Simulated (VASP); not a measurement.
The system is Co.

```
CELL_PARAMETERS angstrom
2.48736 0.00000 0.00000
-1.24368 2.15412 0.00000
0.00000 0.00000 4.06329
ATOMIC_POSITIONS crystal
Co 0.66667 0.33333 0.25986
Co 0.33333 0.66667 0.74014
```


- Program: VASP 6.6.1
- Task: relaxation of cell and atoms
- Functional: PBEsol
- Potentials or basis: VASP PAW PBE potentials, release 64 (Co)
- Cutoff: 600 eV
- k mesh: 9 × 9 × 6
- Occupations: gaussian, width 0.1 eV
- Spin: collinear spin, typed start
- Starting moments: [1.83, 1.83] μB

At the start: pressure -11.3 GPa; volume 10.89 Å³/atom.

Question: Where does the relaxation end?

Answer: Over 8 steps the energy falls by 32.9 meV/atom and the volume is 10.29 Å³/atom (-5.5 %); space group P6_3/mmc (No. 194, to 0.05 Å); moment 3.01 μB per cell.

Step by step:
| step | energy change (eV) | largest force (eV/Å) | pressure (GPa) | volume (Å³) |
| --- | --- | --- | --- | --- |
| 1 | 0.0000 | 0.4394 | -11.32 | 21.77 |
| 2 | -0.0015 | 0.4011 | 16.98 | 19.44 |
| 3 | -0.0512 | 0.4637 | 1.18 | 20.54 |
| 4 | -0.0647 | 0.1115 | 0.69 | 20.52 |
| 5 | -0.0656 | 0.0150 | 0.78 | 20.51 |
| 6 | -0.0656 | 0.0063 | 0.77 | 20.51 |
| 7 | -0.0656 | 0.0049 | -1.00 | 20.65 |
| 8 | -0.0658 | 0.0002 | -0.08 | 20.58 |

Final structure:
```yaml
crystal:
  lattice:
    - [2.44839, 0.00000, 0.00000]
    - [-1.22420, 2.12037, 0.00000]
    - [0.00000, 0.00000, 3.96461]
  atoms:
    - { symbol: Co, position: [0.66667, 0.33333, 0.25000] }
    - { symbol: Co, position: [0.33333, 0.66667, 0.75000] }
```

Caveat: the PAW data sets were made with another functional, which shifts forces and pressure a little.

Cost: the PBEsol cell relaxation behind this (2 atoms in its input) needed 1.8 min of wall time on one MPI rank of Intel Xeon 6975P-C (Granite Rapids). Command: `mpirun -np 1 vasp_std > vasp.out`. The host was shared with other jobs.
